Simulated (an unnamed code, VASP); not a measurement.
**Cross-check of TiFe between VASP and the unnamed code**

Aim: how closely do two programs agree when they are given the same cell, functional and k mesh? The cell is taken from a series of VASP runs on this material, whose earlier steps may have relaxed, scaled or displaced it; both programs get it as it stands.

Calculated with the unnamed code; plane waves, with VASP 6.6.1 beside it; relaxation of cell and atoms at r2SCAN with rVV10.

### 1. The starting structure

It takes space group Pm-3m (No. 221, cubic). Conventional cell: a = 2.933 Å, b = 2.933 Å, c = 2.933 Å, α = 90.00°, β = 90.00°, γ = 90.00°. Nearest to Fe lie 8 Ti at 2.54 Å. Nearest to Ti lie 8 Fe at 2.54 Å. Farther neighbours are not listed.

### 2. VASP: relaxation of cell and atoms, r2SCAN with rVV10

The relaxed volume is the usual yardstick between codes: its relative difference is about their pressure difference at one cell divided by the bulk modulus.

Lines of VASP's logs that name or quote its potential files are left out.

Contents of INCAR:

```
SYSTEM = TiFe
PREC = Accurate
ENCUT = 450
EDIFF = 1E-06
NELM = 100
ISMEAR = 1
SIGMA = 0.1
LREAL = .FALSE.
ALGO = Normal
METAGGA = R2SCAN
LUSE_VDW = .TRUE.
IVDW_NL = 2
BPARAM = 11.95
CPARAM = 0.0093
LASPH = .TRUE.
ISPIN = 2
MAGMOM = 3 1
LMAXMIX = 4
LORBIT = 11
LWAVE = .FALSE.
LCHARG = .FALSE.
KPAR = 2
IBRION = 2
NSW = 50
ISIF = 3
EDIFFG = -0.01
```

Contents of POSCAR:

```
TiFe
1.0
    2.9327614270      0.0000000000      0.0000000000
    0.0000000000      2.9327614270      0.0000000000
    0.0000000000      0.0000000000      2.9327614270
Fe Ti
1 1
Direct
    0.0000000000      0.0000000000      0.0000000000
    0.5000000000      0.5000000000      0.5000000000
```

Contents of KPOINTS:

```
Automatic mesh
0
Gamma
10 10 10
0 0 0
```

PAW data sets: Fe and Ti_sv (PBE family, release 64).

On the command line:

```sh
> mpirun -np 2 vasp_std
```

Numbers of over 12 decimals in the logs are rounded to 6 here.

The program printed:

```text
[banner, memory and clock lines left out]
running    2 mpi-ranks, on    1 nodes
 distrk:  each k-point on    1 cores,    2 groups
 distr:  one band on    1 cores,    1 groups

 POSCAR found type information on POSCAR FeTi
 POSCAR found :  2 types and       2 ions
|                                                                             |
|               ----> ADVICE to this user running VASP <----                  |
|                                                                             |
|     You have switched on vdW-DFT.                                           |
|     This routine was written and supplied by Jiri Klimes. We recommend      |
|     that you carefully read and cite the following publications:            |
|       J. Klimes, D.R. Bowler, A. Michelides                                 |
|          J. Phys.: Cond Matt. 22 022201 (2010)                              |
|       J. Klimes, D.R. Bowler, A. Michelides                                 |
|          Phys. Rev. B. 83, 195131 (2011)                                    |
|     and references therein.                                                 |
|                                                                             |

|                                                                             |
|               ----> ADVICE to this user running VASP <----                  |
|                                                                             |
|     You enforced a specific xc type in the INCAR file but a different       |
|     [... a line on the potential file left out ...]
|     I HOPE YOU KNOW WHAT YOU ARE DOING!                                     |
|                                                                             |

 LDA part: xc-table for (None), standard interpolation
 POSCAR, INCAR and KPOINTS ok, starting setup
 FFT: planning ... GRIDC
 FFT: planning ... GRID_SOFT
 FFT: planning ... GRID
 WAVECAR not read
 entering main loop
       N       E                     dE             d eps       ncg     rms          rms(c)
Total rVV10 correction in eV:      0.4779788    21.9638069
Total rVV10 correction in eV:      0.4779788    21.9638069
DAV:   1     0.142205786940E+03    0.14221E+03   -0.99776E+03  3672   0.153E+03
DAV:   2    -0.181374625298E+02   -0.16034E+03   -0.15555E+03  3832   0.368E+02
DAV:   3    -0.317703113359E+02   -0.13633E+02   -0.13441E+02  5992   0.982E+01
DAV:   4    -0.323024964137E+02   -0.53219E+00   -0.53051E+00  4104   0.162E+01
DAV:   5    -0.323225034981E+02   -0.20007E-01   -0.20005E-01  5136   0.309E+00    0.201E+01
Total rVV10 correction in eV:      0.4320794    21.9638064
Total rVV10 correction in eV:      0.4320794    21.9638064
DAV:   6    -0.314432188059E+02    0.87928E+00   -0.34799E+01  4144   0.898E+01    0.214E+01
Total rVV10 correction in eV:      0.4404810    21.9638053
Total rVV10 correction in eV:      0.4404810    21.9638053
DAV:   7    -0.273424725776E+02    0.41007E+01   -0.23254E+01  4720   0.553E+01    0.801E+00
Total rVV10 correction in eV:      0.4350564    21.9638070
Total rVV10 correction in eV:      0.4350564    21.9638070
DAV:   8    -0.272802710019E+02    0.62202E-01   -0.17812E+00  4824   0.146E+01    0.269E+00
Total rVV10 correction in eV:      0.4322365    21.9638068
Total rVV10 correction in eV:      0.4322365    21.9638068
DAV:   9    -0.272941383060E+02   -0.13867E-01   -0.15509E-01  4640   0.334E+00    0.199E+00
Total rVV10 correction in eV:      0.4295073    21.9638069
Total rVV10 correction in eV:      0.4295073    21.9638069
DAV:  10    -0.273414547950E+02   -0.47316E-01   -0.20811E-01  4736   0.446E+00    0.950E-01
Total rVV10 correction in eV:      0.4297278    21.9638069
Total rVV10 correction in eV:      0.4297278    21.9638069
DAV:  11    -0.273467085662E+02   -0.52538E-02   -0.22880E-02  4904   0.143E+00    0.438E-01
Total rVV10 correction in eV:      0.4301607    21.9638070
Total rVV10 correction in eV:      0.4301607    21.9638070
DAV:  12    -0.273483338421E+02   -0.16253E-02   -0.76271E-03  5232   0.873E-01    0.225E-01
Total rVV10 correction in eV:      0.4302061    21.9638070
Total rVV10 correction in eV:      0.4302061    21.9638070
DAV:  13    -0.273500612666E+02   -0.17274E-02   -0.89175E-03  5376   0.768E-01    0.216E-01
Total rVV10 correction in eV:      0.4301544    21.9638070
Total rVV10 correction in eV:      0.4301544    21.9638070
DAV:  14    -0.273510626508E+02   -0.10014E-02   -0.31897E-03  5328   0.479E-01    0.200E-01
Total rVV10 correction in eV:      0.4299942    21.9638070
Total rVV10 correction in eV:      0.4299942    21.9638070
DAV:  15    -0.273544785842E+02   -0.34159E-02   -0.60883E-02  5120   0.200E+00    0.175E-01
Total rVV10 correction in eV:      0.4298828    21.9638070
Total rVV10 correction in eV:      0.4298828    21.9638070
DAV:  16    -0.273568772519E+02   -0.23987E-02   -0.29626E-02  5344   0.138E+00    0.188E-01
Total rVV10 correction in eV:      0.4299099    21.9638070
Total rVV10 correction in eV:      0.4299099    21.9638070
DAV:  17    -0.273566054962E+02    0.27176E-03   -0.31328E-03  4688   0.464E-01    0.208E-01
Total rVV10 correction in eV:      0.4298214    21.9638070
Total rVV10 correction in eV:      0.4298214    21.9638070
DAV:  18    -0.273581731115E+02   -0.15676E-02   -0.18600E-02  4864   0.108E+00    0.207E-01
Total rVV10 correction in eV:      0.4298083    21.9638070
Total rVV10 correction in eV:      0.4298083    21.9638070
DAV:  19    -0.273583894916E+02   -0.21638E-03   -0.85919E-04  4616   0.287E-01    0.221E-01
Total rVV10 correction in eV:      0.4298146    21.9638070
Total rVV10 correction in eV:      0.4298146    21.9638070
DAV:  20    -0.273584770350E+02   -0.87543E-04   -0.72479E-05  4056   0.766E-02    0.224E-01
Total rVV10 correction in eV:      0.4294753    21.9638070
Total rVV10 correction in eV:      0.4294753    21.9638070
DAV:  21    -0.273552125311E+02    0.32645E-02   -0.31774E-01  4976   0.434E+00    0.395E-01
Total rVV10 correction in eV:      0.4298645    21.9638070
Total rVV10 correction in eV:      0.4298645    21.9638070
DAV:  22    -0.273607160641E+02   -0.55035E-02   -0.18342E-01  4856   0.346E+00    0.136E-01
Total rVV10 correction in eV:      0.4297898    21.9638070
Total rVV10 correction in eV:      0.4297898    21.9638070
DAV:  23    -0.273603739284E+02    0.34214E-03   -0.12687E-02  4808   0.104E+00    0.116E-01
Total rVV10 correction in eV:      0.4298200    21.9638070
Total rVV10 correction in eV:      0.4298200    21.9638070
DAV:  24    -0.273600212368E+02    0.35269E-03   -0.59429E-03  5296   0.656E-01    0.687E-02
Total rVV10 correction in eV:      0.4297845    21.9638070
Total rVV10 correction in eV:      0.4297845    21.9638070
DAV:  25    -0.273602483551E+02   -0.22712E-03   -0.52522E-03  5272   0.615E-01    0.931E-02
Total rVV10 correction in eV:      0.4298012    21.9638070
Total rVV10 correction in eV:      0.4298012    21.9638070
DAV:  26    -0.273601923889E+02    0.55966E-04   -0.83558E-04  4656   0.236E-01    0.492E-02
Total rVV10 correction in eV:      0.4297942    21.9638070
Total rVV10 correction in eV:      0.4297942    21.9638070
DAV:  27    -0.273602860624E+02   -0.93673E-04   -0.96883E-04  5120   0.260E-01    0.591E-02
Total rVV10 correction in eV:      0.4297991    21.9638070
Total rVV10 correction in eV:      0.4297991    21.9638070
DAV:  28    -0.273602990652E+02   -0.13003E-04   -0.40669E-05  4480   0.675E-02    0.371E-02
Total rVV10 correction in eV:      0.4297943    21.9638070
Total rVV10 correction in eV:      0.4297943    21.9638070
DAV:  29    -0.273603227926E+02   -0.23727E-04   -0.22888E-04  5152   0.121E-01    0.368E-02
Total rVV10 correction in eV:      0.4297965    21.9638070
Total rVV10 correction in eV:      0.4297965    21.9638070
DAV:  30    -0.273603274191E+02   -0.46266E-05   -0.11807E-05  3976   0.342E-02    0.250E-02
Total rVV10 correction in eV:      0.4297985    21.9638070
Total rVV10 correction in eV:      0.4297985    21.9638070
DAV:  31    -0.273603318914E+02   -0.44723E-05   -0.38222E-06  2784   0.199E-02    0.194E-02
Total rVV10 correction in eV:      0.4297994    21.9638070
Total rVV10 correction in eV:      0.4297994    21.9638070
DAV:  32    -0.273603440116E+02   -0.12120E-04   -0.97296E-05  4976   0.767E-02    0.136E-02
Total rVV10 correction in eV:      0.4297992    21.9638070
Total rVV10 correction in eV:      0.4297992    21.9638070
DAV:  33    -0.273603446000E+02   -0.58843E-06   -0.16105E-05  5320   0.378E-02    0.101E-02
Total rVV10 correction in eV:      0.4297998    21.9638070
Total rVV10 correction in eV:      0.4297998    21.9638070
DAV:  34    -0.273603459742E+02   -0.13741E-05   -0.11468E-05  4448   0.254E-02    0.659E-03
Total rVV10 correction in eV:      0.4298016    21.9638070
Total rVV10 correction in eV:      0.4298016    21.9638070
DAV:  35    -0.273603461070E+02   -0.13283E-06   -0.34263E-06  2320   0.172E-02
Total rVV10 correction in eV:      0.4298043    21.9638070
Total rVV10 correction in eV:      0.4298043    21.9638070
Total rVV10 correction in eV:      0.4298004    21.9638070
Total rVV10 correction in eV:      0.4298004    21.9638070
   1 F= -.27360346E+02 E0= -.27359984E+02  d E =-.273603E+02  mag=    -0.0004
 curvature:   0.00 expect dE= 0.000E+00 dE for cont linesearch  0.000E+00
 trial: gam= 0.00000 g(F)=  0.000E+00 g(S)=  0.111E-04 ort = 0.000E+00 (trialstep = 0.100E+01)
 search vector abs. value=  0.111E-04
 reached required accuracy - stopping structural energy minimisation
```

From OUTCAR (step 2):

```text
ion  position               nearest neighbor table
   1  0.000  0.000  0.000-   2 2.54   2 2.54   2 2.54   2 2.54   2 2.54   2 2.54   2 2.54   2 2.54

  LATTYP: Found a simple cubic cell.
 ALAT       =     2.9327614270

 Subroutine GETGRP returns: Found 48 space group operations
 (whereof 48 operations were pure point group operations)

The static configuration has the point symmetry O_h .

 Found     56 irreducible k-points:

   k-points           NKPTS =     56   k-points in BZ     NKDIM =     56   number of bands    NBANDS=     16

   dimension x,y,z NGX =    20 NGY =   20 NGZ =   20
   dimension x,y,z NGXF=    40 NGYF=   40 NGZF=   40

   ENCUT  =  450.0 eV  33.07 Ry    5.75 a.u.   5.07  5.07  5.07*2*pi/ulx,y,z

   NELECT =      20.0000    total number of electrons

 k-points in reciprocal lattice and weights: Automatic mesh
   0.00000000  0.00000000  0.00000000       0.001
   0.10000000  0.00000000  0.00000000       0.006
   0.20000000  0.00000000  0.00000000       0.006
   0.30000000  0.00000000  0.00000000       0.006
   0.40000000  0.00000000  0.00000000       0.006
   0.50000000  0.00000000  0.00000000       0.003
   0.10000000  0.10000000  0.00000000       0.012
   0.20000000  0.10000000  0.00000000       0.024
   0.30000000  0.10000000  0.00000000       0.024
[...]
0.50000000  0.50000000  0.40000000       0.006
   0.50000000  0.50000000  0.50000000       0.001

 average (electrostatic) potential at core
       1 -45.6222       2 -76.7079

 E-fermi :   8.7221

 spin component 1
 k-point     1 :       0.0000    0.0000    0.0000
  band No.  band energies     occupation
    ...
      6       4.7584      1.00000
      7       4.7584      1.00000
      8       7.4310      1.00000
      9       7.4310      1.00000
     10       7.4310      1.00000
     11      10.2186     -0.00000
     12      10.2186     -0.00000
     13      12.0763      0.00000
     14      12.0763      0.00000
     15      12.0763      0.00000
    ...

 k-point     2 :       0.1000    0.0000    0.0000
  band No.  band energies     occupation
    ...
      6       4.8667      1.00000
      7       4.8679      1.00000
      8       7.4123      1.00000
      9       7.4123      1.00000
     10       7.4750      1.00000
     11      10.0829     -0.00000
     12      10.2664     -0.00000
     13      11.7685      0.00000
     14      11.7685      0.00000
     15      12.0206      0.00000
    ...

 k-point     3 :       0.2000    0.0000    0.0000
  band No.  band energies     occupation
    ...
      6       5.1381      1.00000
      7       5.1825      1.00000
      8       7.3699      1.00000
      9       7.3699      1.00000
     10       7.5955      1.00000
     11       9.6929     -0.00000
     12      10.3635     -0.00000
     13      11.0828      0.00000
     14      11.0828      0.00000
     15      11.8692      0.00000
    ...

 k-point     4 :       0.3000    0.0000    0.0000
  band No.  band energies     occupation
    ...
      6       5.3927      1.00000
      7       5.6728      1.00000
      8       7.3326      1.00000
      9       7.3326      1.00000
     10       7.7574      1.00000
     11       9.1060     -0.00000
     12      10.3414     -0.00000
     13      10.3750     -0.00000
     14      10.3750     -0.00000
     15      11.6692      0.00000
    ...

 k-point     5 :       0.4000    0.0000    0.0000
  band No.  band energies     occupation
    ...
      7       6.2514      1.00000
      8       7.3185      1.00000
      9       7.3186      1.00000
     10       7.9015      1.00000
     11       8.4456      1.00033
     12       9.8645     -0.00000
     13       9.8645     -0.00000
     14      10.0282     -0.00000
     15      11.4943      0.00000
     16      13.5532      0.00000

 k-point     6 :       0.5000    0.0000    0.0000
  band No.  band energies     occupation
    ...
      7       6.6008      1.00000
      8       7.3182      1.00000
      9       7.3182      1.00000
     10       7.9603      1.00000
     11       8.0641      1.00000
     12       9.6779     -0.00000
     13       9.6779     -0.00000
     14       9.7938     -0.00000
     15      11.4236      0.00000
     16      13.3475      0.00000

  Total       -0.0123860     -0.0123860     -0.0123860     -0.0000000      0.0000000     -0.0000000
  in kB       -0.7867039     -0.7867039     -0.7867039     -0.0000000      0.0000000     -0.0000000
  external PRESSURE =      -0.7867039 kB  Pullay stress =       0.0000000 kB

  energy-cutoff  :      450.00
  volume of cell :       25.22
      direct lattice vectors                 reciprocal lattice vectors
     2.932761427  0.000000000  0.000000000     0.340975570  0.000000000  0.000000000
     0.000000000  2.932761427  0.000000000     0.000000000  0.340975570  0.000000000
     0.000000000  0.000000000  2.932761427     0.000000000  0.000000000  0.340975570

 POSITION                                       TOTAL-FORCE (eV/Angst)
 -----------------------------------------------------------------------------------
      0.00000      0.00000      0.00000         0.000000      0.000000      0.000000
      1.46638      1.46638      1.46638         0.000000      0.000000      0.000000
 -----------------------------------------------------------------------------------
    total drift:                               -0.000000      0.000000      0.000000

  FREE ENERGIE OF THE ION-ELECTRON SYSTEM (eV)
  ---------------------------------------------------
  free  energy   TOTEN  =       -27.3603461070 eV

  energy  without entropy=      -27.3592586370  energy(sigma->0) =      -27.35998362

 reached required accuracy - stopping structural energy minimisation

 total charge
# of ion       s       p       d       tot
------------------------------------------
    1        0.533   0.549   6.362   7.444
    2        2.264   6.227   1.853  10.344
--------------------------------------------------
tot          2.797   6.776   8.215  17.788

 magnetization (x)
# of ion       s       p       d       tot
------------------------------------------
    1        0.000  -0.000   0.001   0.001
    2       -0.000  -0.000  -0.001  -0.001
--------------------------------------------------
tot         -0.000  -0.000  -0.000  -0.000

[... 6 further parts left out ...]
```

The moments of VASP's start collapse, so its state is non-magnetic.

(Continued in part 2 of 2.)

[Lines on the potential files, build, host, timing and source positions are cut from VASP's logs without a mark.]

[Logs are printed without paths, hosts, clocks, repeated set-up lines and the standing remarks that a program may print on its own settings, such as how far it seeks lower states.]

[Hosts, paths, dates, database ids (printed as entryN), source tags and the programs' standing remarks are cut or masked in the printed files.]
